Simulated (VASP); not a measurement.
# CdIn (P-6m2) in VASP: further runs

The runs below take CdIn through single point, with r2SCAN.

Program: VASP 6.6.1. These are calculated values, not measurements. Logs are shortened: lines on timing, memory, paths and dates and some standing lists are left out, and cuts for length are marked.

## (1) The cell of the first run

Symmetry: P-6m2, No. 187, hexagonal system. Conventional cell: a = 3.122 Å, b = 3.122 Å, c = 5.886 Å, α = 90.00°, β = 90.00°, γ = 120.00°. Cd (site symmetry -6m2) has 6 Cd at 3.12 Å and 6 In at 3.45 Å within 4.1 Å. Within 4.1 Å of In (site symmetry -6m2) lie 6 In at 3.12 Å and 6 Cd at 3.45 Å.

## (2) Single point, r2SCAN (uniaxial strain along c: +1.5 %, then relaxed in part)

Input file POSCAR:

```
CdIn
1.0
    3.1224769342      0.0000000000      0.0000000000
   -1.5612384671      2.7041443478      0.0000000000
    0.0000000000      0.0000000000      5.8856624034
Cd In
1 1
Direct
   -0.0000000110      0.0000000110      0.5000000000
    0.6666666776      0.3333333224      0.0000000000
```

Input file INCAR.step1:

```
ALGO = Normal
EDIFF = 1E-4
ENCUT = 520
GGA = PE
ISMEAR = 0
LASPH = True
LCHARG = False
LREAL = False
LWAVE = True
NBANDS = 20
NELM = 60
PREC = Accurate
SIGMA = 0.1
```

Input file INCAR.step2:

```
ALGO = Normal
EDIFF = 1E-6
ENCUT = 520
ISIF = 2
ISMEAR = 0
ISTART = 1
LASPH = True
LCHARG = False
LMIXTAU = True
LREAL = False
LWAVE = False
METAGGA = R2SCAN
NBANDS = 20
NELM = 60
PREC = Accurate
SIGMA = 0.1
```

Input file KPOINTS:

```
k-points
0
Gamma
  15 15 8
```

Potentials or basis: VASP PAW PBE potentials, release 64 (Cd, In_d).

Command:

```bash
cat potpaw_PBE.64/Cd/POTCAR potpaw_PBE.64/In_d/POTCAR > POTCAR
cp INCAR.step1 INCAR
mpirun -np 1 vasp_std > vasp.out
cp INCAR.step2 INCAR
mpirun -np 1 vasp_std > vasp.out
```

OUTCAR:

```text
EDIFF = 1E-6
   ENCUT = 520
   ISIF = 2
   ISMEAR = 0
   ISTART = 1
   LASPH = True
   LREAL = False
   METAGGA = R2SCAN
   NELM = 60
   PREC = Accurate

 ion  position               nearest neighbor table
   1  1.000  0.000  0.500-   2 3.45   2 3.45   2 3.45   2 3.45   2 3.45   2 3.45
   2  0.667  0.333  0.000-   1 3.45   1 3.45   1 3.45   1 3.45   1 3.45   1 3.45

  LATTYP: Found a hexagonal cell.
 ALAT       =     3.1224769342
 C/A-ratio  =     1.8849338290

  Lattice vectors:

 A1 = (   3.1224769342,   0.0000000000,   0.0000000000)
 A2 = (  -1.5612384671,   2.7041443478,   0.0000000000)
 A3 = (   0.0000000000,   0.0000000000,   5.8856624034)

Analysis of symmetry for initial positions (statically):
=====================================================================
 Subroutine PRICEL returns:
 Original cell was already a primitive cell.

 Routine SETGRP: Setting up the symmetry group for a
 hexagonal supercell.

 Subroutine GETGRP returns: Found 12 space group operations
 (whereof 12 operations were pure point group operations)
 out of a pool of 24 trial point group operations.

The static configuration has the point symmetry D_3h.

Analysis of symmetry for dynamics (positions and initial velocities):
=====================================================================
 Subroutine PRICEL returns:
 Original cell was already a primitive cell.

 Routine SETGRP: Setting up the symmetry group for a
 hexagonal supercell.

 Subroutine GETGRP returns: Found 12 space group operations
 (whereof 12 operations were pure point group operations)
 out of a pool of 24 trial point group operations.

The dynamic configuration has the point symmetry D_3h.

 Subroutine INISYM returns: Found 12 space group operations
 (whereof 12 operations are pure point group operations),
 and found     1 'primitive' translations

----------------------------------------------------------------------------------------

                                     Primitive cell

  volume of cell :      49.6963

  direct lattice vectors                    reciprocal lattice vectors
     3.122476934  0.000000000  0.000000000     0.320258571  0.184901372  0.000000000
    -1.561238467  2.704144348  0.000000000     0.000000000  0.369802744  0.000000000
     0.000000000  0.000000000  5.885662403     0.000000000  0.000000000  0.169904410

  length of vectors
     3.122476934  3.122476934  5.885662403     0.369802744  0.369802744  0.169904410

  position of ions in fractional coordinates (direct lattice)
     0.999999989  0.000000011  0.500000000
     0.666666678  0.333333322  0.000000000

  ion indices of the primitive-cell ions
   primitive index   ion index
                 1           1
                 2           2

----------------------------------------------------------------------------------------

 KPOINTS: k-points

Automatic generation of k-mesh.
 Grid dimensions read from file:
 generate k-points for:   15   15    8

 Generating k-lattice:

  Cartesian coordinates                     Fractional coordinates (reciprocal lattice)
     0.021350571  0.012326758  0.000000000     0.066666667  0.000000000  0.000000000
     0.000000000  0.024653516  0.000000000     0.000000000  0.066666667  0.000000000
     0.000000000  0.000000000  0.021238051     0.000000000  0.000000000  0.125000000

  Length of vectors
     0.024653516  0.024653516  0.021238051

  Shift w.r.t. Gamma in fractional coordinates (k-lattice)
     0.000000000  0.000000000  0.000000000

 Subroutine IBZKPT returns following result:
 ===========================================

 Found    135 irreducible k-points:

 Following reciprocal coordinates:
            Coordinates               Weight
  0.000000  0.000000  0.000000      1.000000
  0.066667 -0.000000  0.000000      6.000000
  0.133333 -0.000000  0.000000      6.000000
  0.200000 -0.000000  0.000000      6.000000
  0.266667 -0.000000  0.000000      6.000000
  0.333333 -0.000000  0.000000      6.000000
[... 16 lines left out ...]
  0.333333  0.200000  0.000000     12.000000
  0.400000  0.200000  0.000000      6.000000
 [... further k-points ...]
   k-points           NKPTS =    135   k-points in BZ     NKDIM =    135   number of bands    NBANDS=     20
   number of dos      NEDOS =    301   number of ions     NIONS =      2
   total plane-waves  NPLWV =  27648
   dimension x,y,z NGX =    24 NGY =   24 NGZ =   48
   dimension x,y,z NGXF=    48 NGYF=   48 NGZF=   96
   ions per type =               1   1
   NGX,Y,Z   is equivalent  to a cutoff of  12.78, 12.78, 13.56 a.u.
   NGXF,Y,Z  is equivalent  to a cutoff of  25.56, 25.56, 27.12 a.u.
 SYSTEM =  unknown system
   PREC   = accura    normal or accurate (medium, high low for compatibility)
   ISTART =      1    job   : 0-new  1-cont  2-samecut
   ICHARG =      0    charge: 1-file 2-atom 10-const
   ISPIN  =      1    spin polarized calculation?
   LNONCOLLINEAR =      F non collinear calculations
   LSORBIT =      F    spin-orbit coupling
   LASPH  =      T    aspherical Exc in radial PAW
   ENCUT  =  520.0 eV  38.22 Ry    6.18 a.u.   5.81  5.81 10.94*2*pi/ulx,y,z
   NELM   =     60;   NELMIN=  2; NELMDL=  0     # of ELM steps
   EDIFF  = 0.1E-05   stopping-criterion for ELM
   LREAL  =      F    real-space projection
   EDIFFG = 0.1E-04   stopping-criterion for IOM
   NSW    =      0    number of steps for IOM
   IBRION =     -1    ionic relax: 0-MD 1-quasi-New 2-CG
   NFREE  =      0    steps in history (QN), initial steepest desc. (CG)
   ISIF   =      2    stress and relaxation
   ISYM   =      2    0-nonsym 1-usesym 2-fastsym
   POTIM  = 0.5000    time-step for ionic-motion
   TEBEG  =    0.0;   TEEND  =   0.0 temperature during run
   PSTRESS=    0.0 pullay stress
   NELECT =      25.0000    total number of electrons
   NUPDOWN=      -1.0000    fix difference up-down
   EMIN   =  10.00;   EMAX   =-10.00  energy-range for DOS
   EFERMI =   0.00;   METHOD = LEGACY
   ISMEAR =     0;   SIGMA  =   0.10  broadening in eV -4-tet -1-fermi 0-gaus
   EFERMI_NEDOS =   21; number of points for ismear=-14 and -15
   IALGO  =     38    algorithm
   IMIX   =      4    mixing-type and parameters
     AMIX     =   0.40;   BMIX     =  1.00
     AMIX_MAG =   1.60;   BMIX_MAG =  1.00
  volume/ion in A,a.u.               =      24.85       167.68
  Fermi-wavevector in a.u.,A,eV,Ry     =   1.302007  2.460437 23.064902  1.695222
  Thomas-Fermi vector in A             =   2.433103
   LORBIT       =      0    0 simple, 1 ext, 2 COOP (PROOUT), +10 PAW based schemes
   METAGGA = R2SCAN    functional components
   LHFCALC =     F    Hartree Fock is set to
   AEXX    =    0.0000 exact exchange contribution
   IVDW    =     0    specifies the selected vdW correction
   LEPSILON=     F    determine dielectric tensor
   LRPA    =     F    only Hartree local field effects (RPA)
 non-spin polarized calculation
 Gauss-broadening in eV      SIGMA  =   0.10
  energy-cutoff  :      520.00
  volume of cell :       49.70
 maximum number of plane-waves:      1358
 NGX is ok and might be reduce to    24
   NGX = 11   NGY = 11   NGZ = 21

 number of electron      25.0000002 magnetization

 Free energy of the ion-electron system (eV)
  ---------------------------------------------------
  ext. energy  EPLUGINS =         0.00000000
  ---------------------------------------------------
  free energy    TOTEN  =       -42.56305093 eV

  energy without entropy =      -42.56079685  energy(sigma->0) =      -42.56192389

 E-fermi :   5.1204     XC(G=0): -11.1600

 val. band max:        5.1114994183   @ k =   0.2667   0.2667   0.0000
 cond. band min:       5.1356391488   @ k =   0.3333   0.1333   0.5000
 fundamental gap:      0.0241397305
 Fermi energy:         5.1204198189

 k-point     1 :       0.0000    0.0000    0.0000
  band No.  band energies     occupation
      1     -10.4043      2.00000
      2     -10.2510      2.00000
      3     -10.2509      2.00000
      4      -9.9526      2.00000
      5      -9.9526      2.00000
      6      -4.7732      2.00000
[... 12 lines left out ...]
     19      19.5606      0.00000
     20      19.5606      0.00000

 k-point     2 :       0.0667   -0.0000    0.0000
  band No.  band energies     occupation
      1     -10.3887      2.00000
      2     -10.2567      2.00000
      3     -10.2301      2.00000
      4      -9.9675      2.00000
      5      -9.9557      2.00000
      6      -4.7368      2.00000
[... 12 lines left out ...]
     19      19.9355      0.00000
     20      20.1020      0.00000

 k-point     3 :       0.1333   -0.0000    0.0000
  band No.  band energies     occupation
      1     -10.3603      2.00000
      2     -10.2581      2.00000
      3     -10.1708      2.00000
      4     -10.0091      2.00000
      5      -9.9643      2.00000
      6      -4.6473      2.00000
[... 12 lines left out ...]
     19      18.6582      0.00000
     20      18.8678      0.00000

 k-point     4 :       0.2000   -0.0000    0.0000
  band No.  band energies     occupation
      1     -10.3725      2.00000
      2     -10.2090      2.00000
      3     -10.0821      2.00000
      4     -10.0692      2.00000
      5      -9.9769      2.00000
      6      -4.5836      2.00000
[... 12 lines left out ...]
     19      16.9894      0.00000
     20      18.6900      0.00000

 k-point     5 :       0.2667   -0.0000    0.0000
  band No.  band energies     occupation
      1     -10.4150      2.00000
      2     -10.1363      2.00000
      3     -10.1279      2.00000
      4      -9.9914      2.00000
      5      -9.9783      2.00000
      6      -4.6344      2.00000
[... 12 lines left out ...]
     19      16.6482      0.00000
     20      17.9321      0.00000
[... 353 lines left out ...]
      6      -4.4640      2.00000
[... 12 lines left out ...]
     19      14.7807      0.00000
     20      17.9135      0.00000

 k-point    22 :       0.2667    0.2000    0.0000
  band No.  band energies     occupation
      1     -10.3053      2.00000
      2     -10.2124      2.00000
      3     -10.1148      2.00000
      4     -10.0664      2.00000
      5      -9.8538      2.00000
      6      -4.4796      2.00000
[... 12 lines left out ...]
     19      14.0038      0.00000
     20      18.9717      0.00000

 k-point    23 :       0.3333    0.2000    0.0000
  band No.  band energies     occupation
      1     -10.3164      2.00000
      2     -10.2295      2.00000
      3     -10.0867      2.00000
      4     -10.0276      2.00000
      5      -9.8693      2.00000
      6      -4.5054      2.00000
[... 12 lines left out ...]
     19      13.6539      0.00000
     20      20.1999      0.00000

 k-point    24 :       0.4000    0.2000    0.0000
  band No.  band energies     occupation
      1     -10.3212      2.00000
      2     -10.2351      2.00000
      3     -10.0942      2.00000
      4      -9.9742      2.00000
      5      -9.8966      2.00000
      6      -4.5160      2.00000
[... 12 lines left out ...]
     19      13.5478      0.00000
     20      20.8363      0.00000

 [... further k-points ...]
[... 5 lines left out ...]
  --------------------------------------------------------------------------------------
  -------------------------------------------------------------------------------------
  Total        0.0318087      0.0318087     -0.2549673      0.0000000      0.0000000      0.0000000
  in kB        1.0254909      1.0254909     -8.2199762      0.0000000      0.0000000      0.0000000
  external PRESSURE =      -2.0563315 kB  Pullay stress =       0.0000000 kB

 VOLUME and BASIS-vectors are now :
 -----------------------------------------------------------------------------
  energy-cutoff  :      520.00
  volume of cell :       49.70
      direct lattice vectors                 reciprocal lattice vectors
     3.122476934  0.000000000  0.000000000     0.320258571  0.184901372  0.000000000
    -1.561238467  2.704144348  0.000000000     0.000000000  0.369802744  0.000000000
     0.000000000  0.000000000  5.885662403     0.000000000  0.000000000  0.169904410

 POSITION                                       TOTAL-FORCE (eV/Angst)
 -----------------------------------------------------------------------------------
      3.12248      0.00000      2.94283         0.000000     -0.000000      0.000000
      1.56124      0.90138      0.00000        -0.000000      0.000000      0.000000
 -----------------------------------------------------------------------------------
    total drift:                               -0.000002      0.000001      0.000000

  FREE ENERGIE OF THE ION-ELECTRON SYSTEM (eV)
  ---------------------------------------------------
  free  energy   TOTEN  =       -42.5630509333 eV

  energy  without entropy=      -42.5607968535  energy(sigma->0) =      -42.56192389
```

Run time: 2.4 min. Hardware: 1 thread of Intel Xeon 6975P-C (Granite Rapids), shared host; peak memory 0.27 GiB.

What came out:

```
Free energy            : -42.5631 eV
Pressure               : -0.2 GPa
Band gap on the k mesh : zero (an odd number of electrons rules out a gap without spin polarisation)
```

Caveat: the cell differs from its parent crystal (uniaxial strain along c: +1.5 %, then relaxed in part); the PAW data sets were made with another functional, which shifts forces and pressure a little; spin-orbit coupling is left out, which moves the levels of the heavy elements.

## (3) Single point, r2SCAN (uniaxial strain along c: +3.0 %)

Input file POSCAR:

```
CdIn
1.0
    3.1055823883      0.0000000000      0.0000000000
   -1.5527911942      2.6895132418      0.0000000000
    0.0000000000      0.0000000000      5.9726426359
Cd In
1 1
Direct
   -0.0000000110      0.0000000110      0.5000000000
    0.6666666776      0.3333333224      0.0000000000
```

Input file INCAR.step1:

```
PREC = Accurate
ENCUT = 520
ISMEAR = 0
SIGMA = 0.1
LREAL = False
LASPH = True
NELM = 100
NBANDS = 20
GGA = PE
ALGO = Normal
EDIFF = 1E-4
LWAVE = True
LCHARG = False
```

Input file INCAR.step2:

```
PREC = Accurate
ENCUT = 520
EDIFF = 1E-7
ISMEAR = 0
SIGMA = 0.1
LREAL = False
LASPH = True
NELM = 100
ALGO = Normal
ISIF = 2
LWAVE = False
LCHARG = True
METAGGA = R2SCAN
LMIXTAU = True
LELF = True
LVHAR = True
NBANDS = 20
ISTART = 1
```

Input file KPOINTS:

```
Automatic mesh
0
Gamma
  15 15 8
```

Potentials or basis: VASP PAW PBE potentials, release 64 (Cd, In_d).

Command:

```bash
cat potpaw_PBE.64/Cd/POTCAR potpaw_PBE.64/In_d/POTCAR > POTCAR
cp INCAR.step1 INCAR
mpirun -np 1 vasp_std > vasp.out
cp INCAR.step2 INCAR
mpirun -np 1 vasp_std > vasp.out
```

Run time: 2.9 min. Hardware: 1 thread of Intel Xeon 6975P-C (Granite Rapids), shared host; peak memory 0.27 GiB.

It converged, with:

```
Free energy            : -42.5561 eV
Pressure               : -0.1 GPa
Band gap on the k mesh : zero (an odd number of electrons rules out a gap without spin polarisation)
```

Stress tensor (GPa, compression positive):
```
 0.64  0.00  0.00
 0.00  0.64  0.00
 0.00  0.00 -1.62
```

Levels at points of the mesh, in eV from the Fermi level:
| k point | band 9 | band 10 | band 11 | band 12 | band 13 | band 14 | band 15 | band 16 | band 17 | band 18 |
| --- | --- | --- | --- | --- | --- | --- | --- | --- | --- | --- |
| (0.00, 0.00, 0.00) | -9.45 | -8.97 | -8.97 | -4.72 | -3.51 | 8.46 | 12.31 | 12.38 | 12.38 | 13.30 |
| (0.00, 0.00, 0.50) | -9.09 | -8.97 | -8.97 | -7.29 | 1.83 | 2.21 | 12.64 | 12.64 | 13.28 | 14.49 |

Caveat: the cell differs from its parent crystal (uniaxial strain along c: +3.0 %); the PAW data sets were made with another functional, which shifts forces and pressure a little; spin-orbit coupling is left out, which moves the levels of the heavy elements.

The gap in the log of VASP goes by the Fermi energy; the results here count the filled bands.